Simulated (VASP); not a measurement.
# GaAs: relaxation of the cell

GaAs, F-43m (no. 216), 2 atoms in the cell. PBEsol; PAW potentials As, Ga_d (PBE set).

## Input

INCAR.step1:
```
PREC     = Accurate       # precision mode
ENCUT    = 510            # plane-wave cutoff, eV
EDIFF    = 1E-8           # SCF threshold, eV
ISMEAR   = 0              # smearing method
SIGMA    = 0.02           # smearing width, eV
LREAL    = F              # projectors in reciprocal space
LASPH    = T              # aspherical terms in the spheres
ALGO     = Normal         # electronic algorithm
NELM     = 120            # most SCF steps
LWAVE    = F              # write WAVECAR
LCHARG   = F              # write CHGCAR
GGA      = PS             # functional
IBRION   = 2              # ionic algorithm
ISIF     = 3              # what is computed and relaxed
NSW      = 60             # ionic steps
EDIFFG   = -0.005         # ionic threshold
KPAR     = 8             
```

INCAR.step2, as INCAR.step1 but for:
```
- IBRION = 2
- EDIFFG = -0.005
+ IBRION = 1
+ EDIFFG = -0.001
```

KPOINTS:
```
k-points
0
Gamma
  9 9 9
```

POSCAR.step1:
```
GaAs
1.0
    0.0000000000      2.8268500000      2.8268500000
    2.8268500000      0.0000000000      2.8268500000
    2.8268500000      2.8268500000      0.0000000000
As Ga
1 1
Direct
    0.7500000000      0.7500000000      0.7500000000
    0.0000000000      0.0000000000      0.0000000000
```

Commands:
```
cat potpaw_PBE.64/As/POTCAR potpaw_PBE.64/Ga_d/POTCAR > POTCAR
cp INCAR.step1 INCAR
cp POSCAR.step1 POSCAR
mpirun -np 8 vasp_std > vasp.out
cp CONTCAR POSCAR
cp INCAR.step2 INCAR
mpirun -np 8 vasp_std > vasp.out
```

## Result

- Volume (A^3): 45.404
- Pressure left (GPa): 0.00
- Ionic steps: 4
- SCF steps in all: 43

Ionic steps (each pass sets up its plane waves anew for its first cell):

| Pass | Step | Energy (eV) | Volume (A^3/atom) | Pressure (GPa) | SCF steps |
|---|---|---|---|---|---|
| 1 | 1 | -9.09000 | 22.5896 | 0.35 | 14 |
| 1 | 2 | -9.09020 | 22.7506 | -0.14 | 8 |
| 1 | 3 | -9.09024 | 22.7018 | -0.00 | 7 |
| 2 | 4 | -9.09025 | 22.7018 | 0.00 | 14 |

The volume after each pass is 22.7018, 22.7018 A^3/atom.

VASP 6.6.1 took 18 s on 8 cores (Intel Xeon 6975P-C (Granite Rapids)), a shared host.
